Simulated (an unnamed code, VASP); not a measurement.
**TiH2 (I4/mmm) in two plane-wave programs**

Wanted: the spread between two codes on one cell, functional and k mesh. The cell is taken from a series of runs on this material, whose earlier steps may have relaxed, scaled, displaced or heated it; both programs get it as it stands.

Main program and level: unnamed code; plane waves, with VASP 6.6.1 beside it; PBE.

## (1) The starting structure

Symmetry: I4/mmm, No. 139, tetragonal system. Conventional cell: a = 3.202 Å, b = 3.202 Å, c = 4.168 Å, α = 90.00°, β = 90.00°, γ = 90.00°. Ti has 8 H at 1.91 Å nearest. H has 4 Ti at 1.91 Å nearest. Farther neighbours are not listed.

Structure file:

```cif
data_structure
_symmetry_space_group_name_H-M 'P 1'
_symmetry_Int_Tables_number 1
_cell_length_a 3.0772
_cell_length_b 3.0772
_cell_length_c 3.0772
_cell_angle_alpha 117.299
_cell_angle_beta 117.299
_cell_angle_gamma 94.746
_cell_volume 21.37
loop_
_atom_site_label
_atom_site_type_symbol
_atom_site_fract_x
_atom_site_fract_y
_atom_site_fract_z
_atom_site_occupancy
Ti1 Ti 0.00000 0.00000 0.00000 1
H2 H 0.25000 0.75000 0.50000 1
H3 H 0.75000 0.25000 0.50000 1
```

## (2) VASP: relaxation of cell and atoms, PBE

The relaxed volume is the usual yardstick between codes: in a stiff, nearly cubic crystal its relative difference is about their pressure difference at one cell divided by the bulk modulus.

Lines of VASP's logs that name or quote its potential files are left out.

File INCAR:

```
SYSTEM = TiH2
PREC = Accurate
ENCUT = 500
EDIFF = 1E-07
NELM = 120
ISMEAR = -1
SIGMA = 0.05
LREAL = .FALSE.
ALGO = Normal
GGA = PE
NBANDS = 13
LASPH = .TRUE.
LORBIT = 11
LWAVE = .FALSE.
LCHARG = .FALSE.
ISIF = 3
IBRION = 2
NSW = 80
EDIFFG = -0.005
GGA_COMPAT = .FALSE.
NELMIN = 4
```

File POSCAR:

```
TiH2
1.0
   -1.6009650000      1.6009650000      2.0839140000
    1.6009650000     -1.6009650000      2.0839140000
    1.6009650000      1.6009650000     -2.0839140000
Ti H
1 2
Direct
    0.0000000000      0.0000000000      0.0000000000
    0.2500000000      0.7500000000      0.5000000000
    0.7500000000      0.2500000000      0.5000000000
```

File KPOINTS:

```
Automatic mesh
0
Gamma
17 17 17
0 0 0
```

PAW data sets: Ti_sv and H (PBE family, release 64).

Run with:

```console
$ mpirun -np 1 vasp_std
```

Numbers of over 12 decimals in the logs are rounded to 6 here.

Log:

```text
[banner, memory and clock lines left out]
running    1 mpi-ranks, on    1 nodes
 distrk:  each k-point on    1 cores,    1 groups
 distr:  one band on    1 cores,    1 groups

 POSCAR found type information on POSCAR TiH
 POSCAR found :  2 types and       3 ions
 LDA part: xc-table for (Slater+PW92), standard interpolation
 POSCAR, INCAR and KPOINTS ok, starting setup
 FFT: planning ... GRIDC
 FFT: planning ... GRID_SOFT
 FFT: planning ... GRID
 WAVECAR not read
 entering main loop
       N       E                     dE             d eps       ncg     rms          rms(c)
DAV:   1     0.954180676811E+02    0.95418E+02   -0.71743E+03 10545   0.122E+03
DAV:   2    -0.134283159393E+02   -0.10885E+03   -0.10512E+03 10885   0.316E+02
DAV:   3    -0.184761675072E+02   -0.50479E+01   -0.49970E+01 15184   0.704E+01
DAV:   4    -0.185894041264E+02   -0.11324E+00   -0.11313E+00 11891   0.929E+00
DAV:   5    -0.185920990542E+02   -0.26949E-02   -0.26949E-02 13070   0.131E+00    0.139E+01
DAV:   6    -0.161759411697E+02    0.24162E+01   -0.40627E+00 11556   0.328E+01    0.298E+00
DAV:   7    -0.160911081828E+02    0.84833E-01   -0.33012E-01 13058   0.508E+00    0.143E+00
DAV:   8    -0.160817263171E+02    0.93819E-02   -0.67082E-02 12306   0.344E+00    0.518E-01
DAV:   9    -0.160828619171E+02   -0.11356E-02   -0.57184E-03 14917   0.992E-01    0.169E-01
DAV:  10    -0.160826370253E+02    0.22489E-03   -0.98860E-04 11673   0.503E-01    0.148E-02
DAV:  11    -0.160826274934E+02    0.95319E-05   -0.44112E-05 12785   0.100E-01    0.148E-02
DAV:  12    -0.160826255941E+02    0.18992E-05   -0.13061E-06 14432   0.134E-02    0.244E-03
DAV:  13    -0.160826256714E+02   -0.77227E-07   -0.15902E-07 12215   0.428E-03
   1 F= -.16082626E+02 E0= -.16078183E+02  d E =-.160826E+02
[...]
2 F= -.16083332E+02 E0= -.16078791E+02  d E =-.705932E-03
[...]
3 F= -.16083341E+02 E0= -.16078787E+02  d E =-.715247E-03
[...]
4 F= -.16083420E+02 E0= -.16078804E+02  d E =-.793409E-04
[...]
5 F= -.16083585E+02 E0= -.16078775E+02  d E =-.243930E-03
 curvature:  -2.84 expect dE=-0.443E-04 dE for cont linesearch -0.408E-04
 ZBRENT: increasing intervall
 opt :  10.2783  next Energy=   -16.083587 (dE=-0.246E-03)
 bond charge predicted
       N       E                     dE             d eps       ncg     rms          rms(c)
DAV:   1    -0.160868051549E+02   -0.32203E-02   -0.19235E-01 11948   0.642E+00    0.458E-01
DAV:   2    -0.160844869191E+02    0.23182E-02   -0.67142E-03 10980   0.928E-01    0.228E-01
DAV:   3    -0.160836240194E+02    0.86290E-03   -0.97142E-04 14341   0.483E-01    0.203E-02
DAV:   4    -0.160836213821E+02    0.26373E-05   -0.93876E-05 11195   0.121E-01    0.110E-02
DAV:   5    -0.160836184563E+02    0.29257E-05   -0.44341E-06 17801   0.379E-02    0.221E-03
DAV:   6    -0.160836185067E+02   -0.50396E-07   -0.43018E-07 10960   0.742E-03
   6 F= -.16083619E+02 E0= -.16078397E+02  d E =-.277589E-03
 curvature:  -0.18 expect dE=-0.134E-05 dE for cont linesearch -0.121E-05
 trial: gam= 0.00000 g(F)=  0.349E-49 g(S)=  0.753E-05 ort =-0.246E-04 (trialstep = 0.288E+01)
 search vector abs. value=  0.753E-05
 reached required accuracy - stopping structural energy minimisation
```

Parts of OUTCAR (step 2):

```text
ion  position               nearest neighbor table
   1  0.000  0.000  0.000-
   2  0.250  0.750  0.500-
   3  0.750  0.250  0.500-

  LATTYP: Found a body centered tetragonal cell.
 ALAT       =     3.2019300000
 C/A-ratio  =     1.3016611856

 Subroutine GETGRP returns: Found 16 space group operations
 (whereof 16 operations were pure point group operations)

The static configuration has the point symmetry D_4h.

 Found    405 irreducible k-points:

   k-points           NKPTS =    405   k-points in BZ     NKDIM =    405   number of bands    NBANDS=     13

   dimension x,y,z NGX =    24 NGY =   24 NGZ =   24
   dimension x,y,z NGXF=    48 NGYF=   48 NGZF=   48

   ENCUT  =  500.0 eV  36.75 Ry    6.06 a.u.   5.61  5.61  5.61*2*pi/ulx,y,z

   NELECT =      14.0000    total number of electrons

 k-points in reciprocal lattice and weights: Automatic mesh
   0.00000000  0.00000000  0.00000000       0.000
   0.05882353  0.00000000 -0.00000000       0.002
   0.11764706  0.00000000 -0.00000000       0.002
   0.17647059  0.00000000 -0.00000000       0.002
   0.23529412  0.00000000 -0.00000000       0.002
   0.29411765  0.00000000 -0.00000000       0.002
   0.35294118  0.00000000 -0.00000000       0.002
   0.41176471  0.00000000 -0.00000000       0.002
   0.47058824  0.00000000 -0.00000000       0.002
[...]
-0.47058824  0.47058824  0.47058824       0.001
  -0.47058824 -0.47058824  0.47058824       0.000

 average (electrostatic) potential at core
       1 -73.4339       2 -30.0021       3 -30.0021

 E-fermi :   7.8182

 k-point     1 :       0.0000    0.0000    0.0000
  band No.  band energies     occupation
    ...
      4     -25.4976      2.00000
      5      -2.7467      2.00000
      6       7.4538      1.99863
      7       7.4539      1.99863
      8       7.7890      1.28394
      9       8.3556      0.00004
     10       9.0499      0.00000
     11       9.5231      0.00000
     12      22.0322      0.00000
     13      23.3843      0.00000

 k-point     2 :       0.0588    0.0000   -0.0000
  band No.  band energies     occupation
    ...
      4     -25.5020      2.00000
      5      -2.6605      2.00000
      6       6.8017      2.00000
      7       7.4879      1.99730
      8       7.7111      1.78965
      9       9.0337      0.00000
     10       9.1791      0.00000
     11       9.4960      0.00000
     12      21.2095      0.00000
     13      23.4174      0.00000

 k-point     3 :       0.1176    0.0000   -0.0000
  band No.  band energies     occupation
    ...
      4     -25.5079      2.00000
      5      -2.4081      2.00000
      6       5.8521      2.00000
      7       7.5740      1.98496
      8       7.8018      1.16235
      9       9.0051      0.00000
     10       9.4272      0.00000
     11      10.2930      0.00000
     12      19.9201      0.00000
     13      23.2825      0.00000

  Total        0.0120833      0.0120833     -0.0132650      0.0000000     -0.0000000      0.0000000
  in kB        0.8979514      0.8979514     -0.9857703      0.0000000     -0.0000000      0.0000000
  external PRESSURE =       0.2700442 kB  Pullay stress =       0.0000000 kB

  energy-cutoff  :      500.00
  volume of cell :       21.56
      direct lattice vectors                 reciprocal lattice vectors
    -1.597034855  1.597034855  2.113267497     0.000000000  0.313080205  0.236600431
     1.597034855 -1.597034855  2.113267497     0.313080205  0.000000000  0.236600431
     1.597034855  1.597034855 -2.113267497     0.313080205  0.313080205  0.000000000

 POSITION                                       TOTAL-FORCE (eV/Angst)
 -----------------------------------------------------------------------------------
      0.00000      0.00000      0.00000         0.000000     -0.000000     -0.000000
      1.59703      0.00000      1.05663         0.000000     -0.000000      0.000000
      0.00000      1.59703      1.05663        -0.000000      0.000000     -0.000000
 -----------------------------------------------------------------------------------
    total drift:                                0.000000      0.000000      0.000000

  FREE ENERGIE OF THE ION-ELECTRON SYSTEM (eV)
  ---------------------------------------------------
  free  energy   TOTEN  =       -16.0836185067 eV

  energy  without entropy=      -16.0731757759  energy(sigma->0) =      -16.07839714

 reached required accuracy - stopping structural energy minimisation

 total charge
# of ion       s       p       d       tot
------------------------------------------
    1        2.159   6.162   1.977  10.297
    2        0.582   0.018   0.000   0.600
    3        0.582   0.018   0.000   0.600
--------------------------------------------------
tot          3.322   6.198   1.977  11.496

[... 3 further parts left out ...]
```

## (3) the unnamed code: relaxation of cell and atoms, PBE

The unnamed code runs on its default PAW (the set named soft_2) files.

The same cell, functional, mesh and smearing now go to the unnamed code.

File input.yaml:

```yaml
crystal:
  lattice:
    - [-1.6009651, 1.6009651, 2.0839143]
    - [1.6009651, -1.6009651, 2.0839143]
    - [1.6009651, 1.6009651, -2.0839143]
  atoms:
    - { symbol: Ti, position: [0.0, 0.0, 0.0] }
    - { symbol: H, position: [0.25, 0.75, 0.5] }
    - { symbol: H, position: [0.75, 0.25, 0.5] }
basis:
  ecutwfc: 420
  xc_grid: 2
hamiltonian:
  xc: pbe
kpoints:
  mp_grid: { grid: [17, 17, 17] }
scf:
  occupations: { method: fermi_dirac, width: 0.05 }
  max_iter: 150
output:
  forces: true
  stress: true
relax:
  f_tol: 0.01
  max_steps: 60
  cell: {}
checkpoint:
  write: "../pbe.run"
  compress: false
  write_wavefunctions: false
  write_every: 100000
```

Run with:

```console
$ dft run input.yaml --threads 1 --pin off --max-ram 2355MiB --backend cpu --events-out ev --progress --plain --runs-dir out
```

Log:

```text
Engine: dft, x86_64-unknown-linux-gnu
Pseudopotentials: kind: paw
Pseudopotential: Ti, paw, valence charge 12, recommended cutoff 420 eV (normal), Ti.paw
Pseudopotential: H, paw, valence charge 1, recommended cutoff 420 eV (normal), H.paw
Functional definition: PBE
  parameter kappa = 0.804
  parameter beta = 0.066725
  exchange = pbe_x(kappa = kappa, mu = beta*pi^2/3)
  correlation = pbe_c(beta = beta)
Crystal: 3 atoms, lattice volume = 21.365 Å³
Basis set: ecut = 420 eV, 411 PW (Γ), exchange–correlation on 48×48×48 points (8 copies of the dense FFT grid, shifted against one another)
Bands: 11, of which v1, the nominal top of the filled ones, is band 7 counted from 1 (6 counted from 0)
Symmetry: 16 space group operations
Space group: I4/mmm (ITA 139), of the structure as read, at distance tolerance 2.8e-5 Å
k-points: 405 of 4913
Non-local potential: Ti, projectors of the file, l = 0: 3, l = 1: 2, l = 2: 3, l = 3: 1
Non-local potential: H, projectors of the file, l = 0: 2, l = 1: 1
PAW form: soft (Blöchl's): semilocal exchange-correlation on the pseudo side does not see the compensation charge
PAW one-centre angular grid: Ti, 590 points (default); XC on 64 Gauss nodes
PAW one-centre angular grid: H, 110 points (default); XC on 64 Gauss nodes
Initial density: superposition of atomic densities (neutral atoms: chi_scale 0, normalization atom), corrected by the library's trained network
Initial wavefunctions: pseudopotential atomic-orbital guess
Functional: x = pbe(κ = 0.804, μ = 0.219515), c = pbe(β = 0.066725)
SCF iter   1: F=—  HF=-2532.897890 eV  |F-HF|=—  |Δ(HF+E_count)|=         —  Δρ=5.65e-3  dr2=2.90e-3  ethr=1.77e-3  ⟨swp⟩=4.2  Hψ=22414  notcnv=0
preconditioner: auto → none  [metal: Δε(μ)=0.006 eV  Ē_g=7.023 eV  σ=0.050 eV  W_gap=0.03  n_scr=8 (ndim 8)  ℏωp=19.7 eV  f_vac=0.000  D(μ)=1.04/eV (n_scr^D=12)  sad-step TF]
SCF iter   2: F=—  HF=-2532.897802 eV  |F-HF|=—  |Δ(HF+E_count)|=   8.86e-5  Δρ=3.31e-3  dr2=1.07e-3  ethr=2.07e-5  ⟨swp⟩=1.0  Hψ=7695  notcnv=0
SCF iter   3: F=—  HF=-2532.897923 eV  |F-HF|=—  |Δ(HF+E_count)|=   1.21e-4  Δρ=2.93e-4  dr2=1.45e-5  ethr=7.65e-6  ⟨swp⟩=2.2  Hψ=5480  notcnv=0
SCF iter   4: F=—  HF=-2532.897922 eV  |F-HF|=—  |Δ(HF+E_count)|=   1.05e-6  Δρ=2.74e-4  dr2=1.52e-5  ethr=1.04e-7  ⟨swp⟩=2.0  Hψ=7435  notcnv=0
SCF iter   5: F=—  HF=-2532.897917 eV  |F-HF|=—  |Δ(HF+E_count)|=   4.91e-6  Δρ=3.06e-5  dr2=1.66e-7  ethr=1.04e-7  ⟨swp⟩=2.5  Hψ=7049  notcnv=0
SCF iter   6: F=-2532.897917 eV  HF=-2532.897917 eV  |F-HF|=2.46e-10  |Δ(HF+E_count)|=   3.47e-8  Δρ=3.19e-6  dr2=1.11e-9  ethr=7.14e-10  ⟨swp⟩=4.0  Hψ=12601  notcnv=0
SCF 1 converged in 6 iterations: F = -2532.897917 eV  dr2 = 1.11e-9
  greatest PAW one-centre occupation: 0.999 electrons in one spin orbital (limit 2), on the Ti atom at site 0 (counted from 0), in its partial waves of l = 0
relax step   1: F+E_penalty+E_count = -2532.89791661 eV  Δ(F+E_penalty+E_count) = +0.000e0 eV  max|allowed force component| = 7.228e-20 eV/Å  Δτ_max = 0.0000 Å  P = +1.282 GPa  Ω = 21.365 Å³  (6 SCF iters, dr2 threshold 1.00e-7 eV, accepted)
[...]
relax step   2: F+E_penalty+E_count = -2532.89859983 eV  Δ(F+E_penalty+E_count) = -6.832e-4 eV  max|allowed force component| = 4.337e-19 eV/Å  Δτ_max = 0.0000 Å  P = -0.449 GPa  Ω = 21.638 Å³  energy of the carried Pulay correction = -3.563e-4 eV  (5 SCF iters, dr2 threshold 3.00e-7 eV, accepted)
[...]
relax step   3: F+E_penalty+E_count = -2532.89881754 eV  Δ(F+E_penalty+E_count) = -2.177e-4 eV  max|allowed force component| = 1.084e-19 eV/Å  Δτ_max = 0.0000 Å  P = -0.043 GPa  Ω = 21.580 Å³  energy of the carried Pulay correction = -2.832e-4 eV  (4 SCF iters, dr2 threshold 3.00e-7 eV, accepted)
[...]
relax step   4: F+E_penalty+E_count = -2532.89883395 eV  Δ(F+E_penalty+E_count) = -1.641e-5 eV  max|allowed force component| = 3.975e-19 eV/Å  Δτ_max = 0.0000 Å  P = +0.008 GPa  Ω = 21.574 Å³  energy of the carried Pulay correction = -2.772e-4 eV  (4 SCF iters, dr2 threshold 1.56e-8 eV, accepted)
[...]
relax step   5: F+E_penalty+E_count = -2532.89912565 eV  Δ(F+E_penalty+E_count) = -2.917e-4 eV  max|allowed force component| = 1.807e-19 eV/Å  Δτ_max = 0.0000 Å  P = +0.015 GPa  Ω = 21.574 Å³  stress off target by 3.95e-2 GPa  SCF on the basis re-selected at this cell (its energy is not comparable with the rows above)  (4 SCF iters)
basis re-selected at this cell: Δ(F+E_penalty+E_count) = -2.917e-4 eV, ΔP = +0.007 GPa vs the last step (what re-selecting the basis moved, of the pressure what is left beyond the Pulay correction that the steps carried, after the strain that the cell walked since its last selection, with what the two solves' SCF thresholds leave and, on support functions, any second-order correction that the steps lacked; it is no m [...]
SCF converged after 4 iterations
Free energy (F): -2532.899126 eV
Harris-Foulkes:  -2532.899126 eV  (|F-HF|=4.14e-11)
Internal energy: -2532.889000 eV  (E = F + TS)
E sigma→0 (E₀):  -2532.894063 eV
Entropy (-TS):   -0.010126 eV (-3.375 meV/atom)
Fermi energy:    12.052011 eV
--- Per-component energies (eV) ---
  E_band       = -173.177060
  E_kinetic    = 302.569789
  E_local      = -879.376657  (includes V_loc(G=0)·N_el)
  E_nonlocal   = 10.419267
  E_hartree    = 356.479522
  E_xc         = -117.262403
  E_vxc        = -147.715704  (∫ρ·V_xc dr)
  E_paw        = -1048.595183  (= ΣΔE_a)
  E_vpaw       = -172.030515  (= ΣTr[D̂ρ^β])
  E_aug_tail   = -0.002371  (compensation charges beyond the density's cutoff)
  E_ewald      = -1157.120964
  E_smearing   = -0.010126  (= −TS)
  E_closure    = 0.000000  (closes the sum)
  Σ components = -2532.899126   (vs F -2532.899126, Δ=0.00e0)
--- Forces (eV/Å), atoms counted from 1 ---
  atom   1  Ti     0.00000000     0.00000000    -0.00000000
  atom   2  H     -0.00000000     0.00000000     0.00000000
  atom   3  H     -0.00000000     0.00000000     0.00000000
  max |Σ_I F_I| component: 5.42e-19 eV/Å
--- Stress (GPa, compression-positive) ---
        0.002615       0.000000       0.000000
        0.000000       0.002615       0.000000
        0.000000       0.000000       0.039470
  P = ⅓ Tr σ = 0.0149 GPa (0.149 kbar)
--- Relaxed structure (4 steps of the walk, 4 accepted, 1 SCFs on fresh bases) ---
  F+E_penalty+E_count = -2532.89912565 eV   max|allowed force component| = 1.807e-19 eV/Å   (the final SCF, on the basis selected at the relaxed cell)
  cell:  # Å, volume = 21.5744 Å³
    - [-1.599117, 1.599117, 2.109201]
    - [1.599117, -1.599117, 2.109201]
    - [1.599117, 1.599117, -2.109201]
  atoms:
    - { symbol: Ti, position: [0, 0, 0] }
    - { symbol: H, position: [0.250000, 0.750000, 0.500000] }
    - { symbol: H, position: [0.750000, 0.250000, 0.500000] }
```

Wall time 7.8 s (1 thread of AMD EPYC 9R45 (Zen 5), shared host); peak memory 0.47 GiB.

## (4) Differences

Known differences besides the potentials themselves: the cutoff is 420 eV in the unnamed code and 500 eV in VASP; the unnamed code adds a Pulay correction to the stress that steers its cell, VASP none. Total energies have different zeros and are not compared.

The two programs side by side:

```csv
quantity,unnamed code,VASP,difference
volume (Å³),21.57,21.56,+0.07 %
"edge a after relaxation, in the typed setting (Å)",3.092,3.093,-0.02 %
```

## (5) What came out

```json
{"difference in volume (relaxation of cell and atoms, PBE)": "0.068 %"}
```

In words: The difference in volume is 0.068 % (relaxation of cell and atoms, PBE), within the 1.2 % picked in this series as the mark of a large difference, as far as the stopping tolerances let one tell. Such differences can come from data sets, numerical settings and the points named under the comparisons, not from the functional's error against experiment.

[Lines on the potential files, build, host, timing and source positions are cut from VASP's logs without a mark.]

[Logs are printed without paths, hosts, clocks, repeated set-up lines and the standing remarks that a program may print on its own settings, such as how far it seeks lower states.]

[Hosts, paths, dates, database ids (printed as entryN), source tags and the programs' standing remarks are cut or masked in the printed files.]

[VASP runs that did not converge can be left out without a line of their own.]
